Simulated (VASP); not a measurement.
# ZrGe2S in VASP: a series of runs

The runs below take ZrGe2S through work function, density of states, with PBE, LDA, LDA+U.

All numbers are computed with VASP 6.6.1; they aren't measurements. Logs are shortened: lines on timing, memory, paths and dates and some standing lists are left out, and cuts for length are marked.

**1. The structure**

The cell holds a slab with vacuum, 8 atoms: a = 3.626 Å, b = 3.626 Å, c = 23.019 Å, α = 90.00°, β = 90.00°, γ = 90.00°.

**2. Work function, PBE (the (0 0 1) slab of ZrGeS, cut from the database cell, not relaxed)**

Contents of INCAR:

```
ALGO = Normal
DIPOL = 0.5 0.5 0.500
EDIFF = 1E-6
ENCUT = 520
GGA = PE
IDIPOL = 3
ISIF = 2
ISMEAR = 0
LASPH = True
LCHARG = True
LDIPOL = True
LELF = True
LREAL = False
LVACPOTAV = True
LVHAR = True
LWAVE = False
NELM = 100
PREC = Accurate
SIGMA = 0.05
```

Contents of KPOINTS:

```
k-points
0
Gamma
  7 7 1
```

Contents of POSCAR:

```
ZrGe2S
1.0
    3.6260000000      0.0000000000      0.0000000000
    0.0000000000      3.6260000000      0.0000000000
    0.0000000000      0.0000000000     23.0190000000
Ge Zr S
4 2 2
Direct
    0.0000000000      0.0000000000      0.3258178027
    0.5000000000      0.5000000000      0.3258178027
    0.0000000000      0.0000000000      0.6741821973
    0.5000000000      0.5000000000      0.6741821973
    0.0000000000      0.5000000000      0.4219663756
    0.5000000000      0.0000000000      0.5780336244
    0.5000000000      0.0000000000      0.4574995439
    0.0000000000      0.5000000000      0.5425004561
```

Potentials or basis: VASP PAW PBE potentials, release 64 (Ge_d, Zr_sv, S).

Launch:

```sh
cat potpaw_PBE.64/Ge_d/POTCAR potpaw_PBE.64/Zr_sv/POTCAR potpaw_PBE.64/S/POTCAR > POTCAR
mpirun -np 1 vasp_std > vasp.out
```

OUTCAR:

```text
EDIFF = 1E-6
   ENCUT = 520
   GGA = PE
   ISIF = 2
   ISMEAR = 0
   LASPH = True
   LREAL = False
   NELM = 100
   PREC = Accurate

 ion  position               nearest neighbor table
   1  0.000  0.000  0.326-   2 2.56   2 2.56   2 2.56   2 2.56   5 2.86   5 2.86
   2  0.500  0.500  0.326-   1 2.56   1 2.56   1 2.56   1 2.56   5 2.86   5 2.86
   3  0.000  0.000  0.674-   4 2.56   4 2.56   4 2.56   4 2.56   6 2.86   6 2.86
   4  0.500  0.500  0.674-   3 2.56   3 2.56   3 2.56   3 2.56   6 2.86   6 2.86
   5  0.000  0.500  0.422-   7 2.69   7 2.69   7 2.69   7 2.69   8 2.77   1 2.86   2 2.86   2 2.86
                             1 2.86
   6  0.500  0.000  0.578-   8 2.69   8 2.69   8 2.69   8 2.69   7 2.77   3 2.86   3 2.86   4 2.86
                             4 2.86
   7  0.500  0.000  0.457-   5 2.69   5 2.69   5 2.69   5 2.69   6 2.77
   8  0.000  0.500  0.543-   6 2.69   6 2.69   6 2.69   6 2.69   5 2.77

  LATTYP: Found a simple tetragonal cell.
 ALAT       =     3.6260000000
 C/A-ratio  =     6.3483177055

  Lattice vectors:

 A1 = (   3.6260000000,   0.0000000000,   0.0000000000)
 A2 = (   0.0000000000,   3.6260000000,   0.0000000000)
 A3 = (   0.0000000000,   0.0000000000,  23.0190000000)

Analysis of symmetry for initial positions (statically):
=====================================================================
 Subroutine PRICEL returns:
 Original cell was already a primitive cell.

 Routine SETGRP: Setting up the symmetry group for a
 simple tetragonal supercell.

 Subroutine GETGRP returns: Found 16 space group operations
 (whereof  8 operations were pure point group operations)
 out of a pool of 16 trial point group operations.

The static configuration has the point symmetry D_2d.
 The point group associated with its full space group is D_4h.

Analysis of symmetry for dynamics (positions and initial velocities):
=====================================================================
 Subroutine PRICEL returns:
 Original cell was already a primitive cell.

 Routine SETGRP: Setting up the symmetry group for a
 simple tetragonal supercell.

 Subroutine GETGRP returns: Found 16 space group operations
 (whereof  8 operations were pure point group operations)
 out of a pool of 16 trial point group operations.

The dynamic configuration has the point symmetry D_2d.
 The point group associated with its full space group is D_4h.

 Subroutine INISYM returns: Found 16 space group operations
 (whereof  8 operations are pure point group operations),
 and found     1 'primitive' translations

----------------------------------------------------------------------------------------

[... 104 lines left out ...]
   ISMEAR =     0;   SIGMA  =   0.05  broadening in eV -4-tet -1-fermi 0-gaus
   EFERMI_NEDOS =   21; number of points for ismear=-14 and -15
   IALGO  =     38    algorithm
   IMIX   =      4    mixing-type and parameters
     AMIX     =   0.40;   BMIX     =  1.00
     AMIX_MAG =   1.60;   BMIX_MAG =  1.00
  volume/ion in A,a.u.               =      37.83       255.30
  Fermi-wavevector in a.u.,A,eV,Ry     =   1.100754  2.080123 16.485613  1.211658
  Thomas-Fermi vector in A             =   2.237170
   LORBIT       =      0    0 simple, 1 ext, 2 COOP (PROOUT), +10 PAW based schemes
   GGA     = PE    functional components
   LHFCALC =     F    Hartree Fock is set to
   AEXX    =    0.0000 exact exchange contribution
   IVDW    =     0    specifies the selected vdW correction
   LEPSILON=     F    determine dielectric tensor
   LRPA    =     F    only Hartree local field effects (RPA)
 non-spin polarized calculation
 Gauss-broadening in eV      SIGMA  =   0.05
  energy-cutoff  :      520.00
  volume of cell :      302.65
 maximum number of plane-waves:      8182
 NGX is ok and might be reduce to    28
   NGX = 13   NGY = 13   NGZ = 85

 dipolmoment           0.000000      0.000000     -0.000000 electrons x Angstroem

 number of electron      92.0000064 magnetization

 dipolmoment           0.000000      0.000000      0.000000 electrons x Angstroem

 Free energy of the ion-electron system (eV)
  ---------------------------------------------------
  ext. energy  EPLUGINS =         0.00000000
  ---------------------------------------------------
  free energy    TOTEN  =       -47.81931579 eV

  energy without entropy =      -47.80846336  energy(sigma->0) =      -47.81388958

 E-fermi :   1.1159     XC(G=0):  -6.0254

 val. band max:        1.1132201978   @ k =   0.2857   0.1429   0.0000
 cond. band min:       1.1495328630   @ k =   0.0000   0.0000   0.0000
 fundamental gap:      0.0363126651
 Fermi energy:         1.1158894900

 k-point     1 :       0.0000    0.0000    0.0000
  band No.  band energies     occupation
      1     -48.0373      2.00000
      2     -48.0357      2.00000
      3     -26.1619      2.00000
      4     -26.1174      2.00000
      5     -26.0172      2.00000
      6     -26.0172      2.00000
[... 569 lines left out ...]
     54       4.9607      0.00000
     55       6.0981      0.00000

------------------------ aborting loop because EDIFF is reached ----------------------------------------

  FORCE on cell =-STRESS in cart. coord.  units (eV):
  Direction    XX          YY          ZZ          XY          YZ          ZX
  --------------------------------------------------------------------------------------
  -------------------------------------------------------------------------------------
  Total        0.9327767      0.9327767      5.2170206      0.0000000      0.0000000      0.0000000
  in kB        4.9379444      4.9379444     27.6179272      0.0000000      0.0000000      0.0000000
  external PRESSURE =      12.4979387 kB  Pullay stress =       0.0000000 kB

 VOLUME and BASIS-vectors are now :
 -----------------------------------------------------------------------------
  energy-cutoff  :      520.00
  volume of cell :      302.65
      direct lattice vectors                 reciprocal lattice vectors
     3.626000000  0.000000000  0.000000000     0.275785990  0.000000000  0.000000000
     0.000000000  3.626000000  0.000000000     0.000000000  0.275785990  0.000000000
     0.000000000  0.000000000 23.019000000     0.000000000  0.000000000  0.043442374

 POSITION                                       TOTAL-FORCE (eV/Angst)
 -----------------------------------------------------------------------------------
      0.00000      0.00000      7.50000        -0.000000      0.000000     -0.664683
      1.81300      1.81300      7.50000         0.000000      0.000000     -0.664683
      0.00000      0.00000     15.51900        -0.000000      0.000000      0.664683
      1.81300      1.81300     15.51900        -0.000000     -0.000000      0.664683
      0.00000      1.81300      9.71324         0.000000      0.000000      1.457182
      1.81300      0.00000     13.30576        -0.000000     -0.000000     -1.457182
      1.81300      0.00000     10.53118        -0.000000     -0.000000      0.082088
      0.00000      1.81300     12.48782        -0.000000      0.000000     -0.082088
 -----------------------------------------------------------------------------------
    total drift:                                0.000000      0.000000      0.000000

  FREE ENERGIE OF THE ION-ELECTRON SYSTEM (eV)
  ---------------------------------------------------
  free  energy   TOTEN  =       -47.8193157936 eV

  energy  without entropy=      -47.8084633600  energy(sigma->0) =      -47.81388958

 vacuum level on the upper side and lower side of the slab         6.344         6.344
```

OSZICAR:

```text
N       E                     dE             d eps       ncg     rms          rms(c)
DAV:   1     0.122743230882E+04    0.12274E+04   -0.44978E+04  1513   0.296E+03
DAV:   2     0.172865447590E+03   -0.10546E+04   -0.10219E+04  1187   0.952E+02
DAV:   3    -0.278658645818E+02   -0.20073E+03   -0.19722E+03  1399   0.244E+02
DAV:   4    -0.483478324662E+02   -0.20482E+02   -0.20326E+02  1536   0.803E+01
[... 14 lines left out ...]
DAV:  19    -0.478192712132E+02   -0.11532E-03   -0.10345E-05   920   0.596E-03    0.163E-03
DAV:  20    -0.478192942904E+02   -0.23077E-04   -0.19408E-06   936   0.364E-03    0.100E-03
DAV:  21    -0.478193117855E+02   -0.17495E-04   -0.15526E-06   872   0.235E-03    0.522E-04
DAV:  22    -0.478193149499E+02   -0.31644E-05   -0.25622E-07   840   0.134E-03    0.211E-04
DAV:  23    -0.478193157936E+02   -0.84373E-06   -0.65381E-08   760   0.865E-04
   1 F= -.47819316E+02 E0= -.47813890E+02  d E =-.108524E-01
```

It took 2.7 min on 1 thread of Intel Xeon 6975P-C (Granite Rapids), shared host; peak memory 0.42 GiB.

Results:

- Free energy: -47.8193 eV
- Largest force: 1.457 eV/Å
- Band gap on the k mesh: none (metal or under the smearing width)
- Work function of the upper face: 5.23 eV
- Work function of the lower face: 5.23 eV

Forces on the atoms (eV/Å):
```
Ge   0.000  0.000 -0.665
Ge   0.000  0.000 -0.665
Ge   0.000  0.000  0.665
Ge   0.000  0.000  0.665
Zr   0.000  0.000  1.457
Zr   0.000  0.000 -1.457
S    0.000  0.000  0.082
S    0.000  0.000 -0.082
```

**3. Density of states, LDA**

POSCAR is that of step 2.

Contents of INCAR.step1:

```
SYSTEM = ZrGe2S
ALGO     = Normal         ! electronic algorithm
DIPOL    = 0.5 0.5 0.500
EDIFF    = 1E-7           ! SCF threshold, eV
ENCUT    = 520            ! plane-wave cutoff, eV
GGA      = CA             ! functional
IDIPOL   = 3            
ISIF     = 2              ! what is computed and relaxed
ISMEAR   = -1             ! smearing method
LASPH    = .TRUE.         ! aspherical terms in the spheres
LCHARG   = .TRUE.         ! write CHGCAR
LDIPOL   = .TRUE.       
LMAXMIX  = 4              ! l up to which the mixer works
LREAL    = .FALSE.        ! projectors in reciprocal space
LWAVE    = .FALSE.        ! write WAVECAR
NBANDS   = 56             ! bands
NELM     = 60             ! most SCF steps
PREC     = Accurate       ! precision mode
SIGMA    = 0.05           ! smearing width, eV
```

Contents of KPOINTS.step1:

```
k-points
0
G
  5 5 1
  0 0 0
```

Contents of INCAR.step2:

```
SYSTEM = ZrGe2S
ALGO     = Normal         ! electronic algorithm
DIPOL    = 0.5 0.5 0.500
EDIFF    = 1E-7           ! SCF threshold, eV
ENCUT    = 520            ! plane-wave cutoff, eV
GGA      = CA             ! functional
ICHARG   = 11             ! starting density
IDIPOL   = 3            
ISIF     = 2              ! what is computed and relaxed
ISMEAR   = 0              ! smearing method
LASPH    = .TRUE.         ! aspherical terms in the spheres
LCHARG   = .FALSE.        ! write CHGCAR
LDIPOL   = .TRUE.       
LMAXMIX  = 4              ! l up to which the mixer works
LORBIT   = 11             ! projections on sites
LREAL    = .FALSE.        ! projectors in reciprocal space
LWAVE    = .FALSE.        ! write WAVECAR
NBANDS   = 56             ! bands
NEDOS    = 2001           ! points of the DOS
NELM     = 60             ! most SCF steps
PREC     = Accurate       ! precision mode
SIGMA    = 0.05           ! smearing width, eV
```

Contents of KPOINTS.step2:

```
k-points
0
G
  8 8 1
  0 0 0
```

Potentials or basis: VASP PAW LDA potentials, release 64 (Ge_d, Zr_sv, S).

Launch:

```sh
cat potpaw_LDA.64/Ge_d/POTCAR potpaw_LDA.64/Zr_sv/POTCAR potpaw_LDA.64/S/POTCAR > POTCAR
cp INCAR.step1 INCAR
cp KPOINTS.step1 KPOINTS
mpirun -np 1 vasp_std > vasp.out
cp INCAR.step2 INCAR
cp KPOINTS.step2 KPOINTS
mpirun -np 1 vasp_std > vasp.out
```

It took 3.8 min on 1 thread of AMD EPYC 9R45 (Zen 5), shared host; peak memory 0.36 GiB.

The run converged. Its results:

| Quantity | Value |
| --- | --- |
| Valence electrons inside the program's atomic spheres | Ge 12.39; Zr 9.74; S 3.74 |

Levels at points of the mesh, in eV from the Fermi level:
```tsv
k point	band 42	band 43	band 44	band 45	band 46	band 47	band 48	band 49	band 50	band 51
(0.00, 0.00, 0.00)	-1.57	-1.57	-1.57	-1.57	-1.01	-0.31	0.02	1.48	1.58	1.77
(0.50, 0.00, 0.00)	-0.84	-0.21	-0.21	0.27	0.27	1.62	1.62	1.95	1.95	2.97
(0.50, 0.50, 0.00)	-3.14	-3.12	-3.12	-0.34	-0.34	-0.30	-0.30	2.83	2.83	3.49
```

States per cell in windows of 0.5 eV (zero at the Fermi level; states under -8 eV left out):
| from (eV) | total | Zr5_d | Zr6_d | S7_p | S8_p | Ge1_p | Ge2_p |
| --- | --- | --- | --- | --- | --- | --- | --- |
| -8.0 | 0.80 | 0.01 | 0.01 | 0.00 | 0.00 | 0.02 | 0.02 |
| -7.5 | 1.02 | 0.01 | 0.01 | 0.00 | 0.00 | 0.03 | 0.03 |
| -7.0 | 0.30 | 0.00 | 0.00 | 0.00 | 0.00 | 0.00 | 0.00 |
| -6.5 | 0.01 | 0.00 | 0.00 | 0.00 | 0.00 | 0.00 | 0.00 |
| -6.0 | 2.45 | 0.07 | 0.07 | 0.24 | 0.24 | 0.04 | 0.04 |
| -5.5 | 1.68 | 0.07 | 0.07 | 0.26 | 0.26 | 0.01 | 0.01 |
| -5.0 | 1.22 | 0.04 | 0.04 | 0.16 | 0.16 | 0.04 | 0.04 |
| -4.5 | 1.62 | 0.06 | 0.06 | 0.17 | 0.17 | 0.06 | 0.06 |
| -4.0 | 2.98 | 0.18 | 0.18 | 0.42 | 0.42 | 0.06 | 0.06 |
| -3.5 | 2.64 | 0.12 | 0.12 | 0.47 | 0.47 | 0.04 | 0.04 |
| -3.0 | 2.65 | 0.14 | 0.14 | 0.32 | 0.32 | 0.10 | 0.10 |
| -2.5 | 1.41 | 0.07 | 0.07 | 0.07 | 0.07 | 0.11 | 0.11 |
| -2.0 | 1.49 | 0.10 | 0.10 | 0.06 | 0.06 | 0.11 | 0.11 |
| -1.5 | 1.71 | 0.15 | 0.15 | 0.04 | 0.04 | 0.13 | 0.13 |
| -1.0 | 2.22 | 0.15 | 0.15 | 0.12 | 0.12 | 0.14 | 0.14 |
| -0.5 | 3.22 | 0.34 | 0.34 | 0.06 | 0.06 | 0.20 | 0.20 |
| 0.0 | 1.88 | 0.23 | 0.23 | 0.04 | 0.04 | 0.11 | 0.11 |
| 0.5 | 0.96 | 0.11 | 0.11 | 0.01 | 0.01 | 0.05 | 0.05 |
| 1.0 | 1.09 | 0.17 | 0.17 | 0.02 | 0.02 | 0.05 | 0.05 |
| 1.5 | 2.60 | 0.66 | 0.66 | 0.04 | 0.04 | 0.05 | 0.05 |
| 2.0 | 2.72 | 0.67 | 0.67 | 0.04 | 0.04 | 0.06 | 0.06 |
| 2.5 | 3.24 | 0.77 | 0.77 | 0.06 | 0.06 | 0.07 | 0.07 |
| 3.0 | 2.89 | 0.75 | 0.75 | 0.06 | 0.06 | 0.07 | 0.07 |
| 3.5 | 2.91 | 0.69 | 0.69 | 0.12 | 0.12 | 0.06 | 0.06 |
| 4.0 | 1.41 | 0.26 | 0.26 | 0.07 | 0.07 | 0.05 | 0.05 |
| 4.5 | 0.36 | 0.08 | 0.08 | 0.02 | 0.02 | 0.01 | 0.01 |
| 5.0 | 0.20 | 0.04 | 0.04 | 0.01 | 0.01 | 0.00 | 0.00 |
| 5.5 | 0.00 | 0.00 | 0.00 | 0.00 | 0.00 | 0.00 | 0.00 |
| 6.0 | 0.00 | 0.00 | 0.00 | 0.00 | 0.00 | 0.00 | 0.00 |
| 6.5 | 0.00 | 0.00 | 0.00 | 0.00 | 0.00 | 0.00 | 0.00 |

(Part 1 of 3 ends here.)
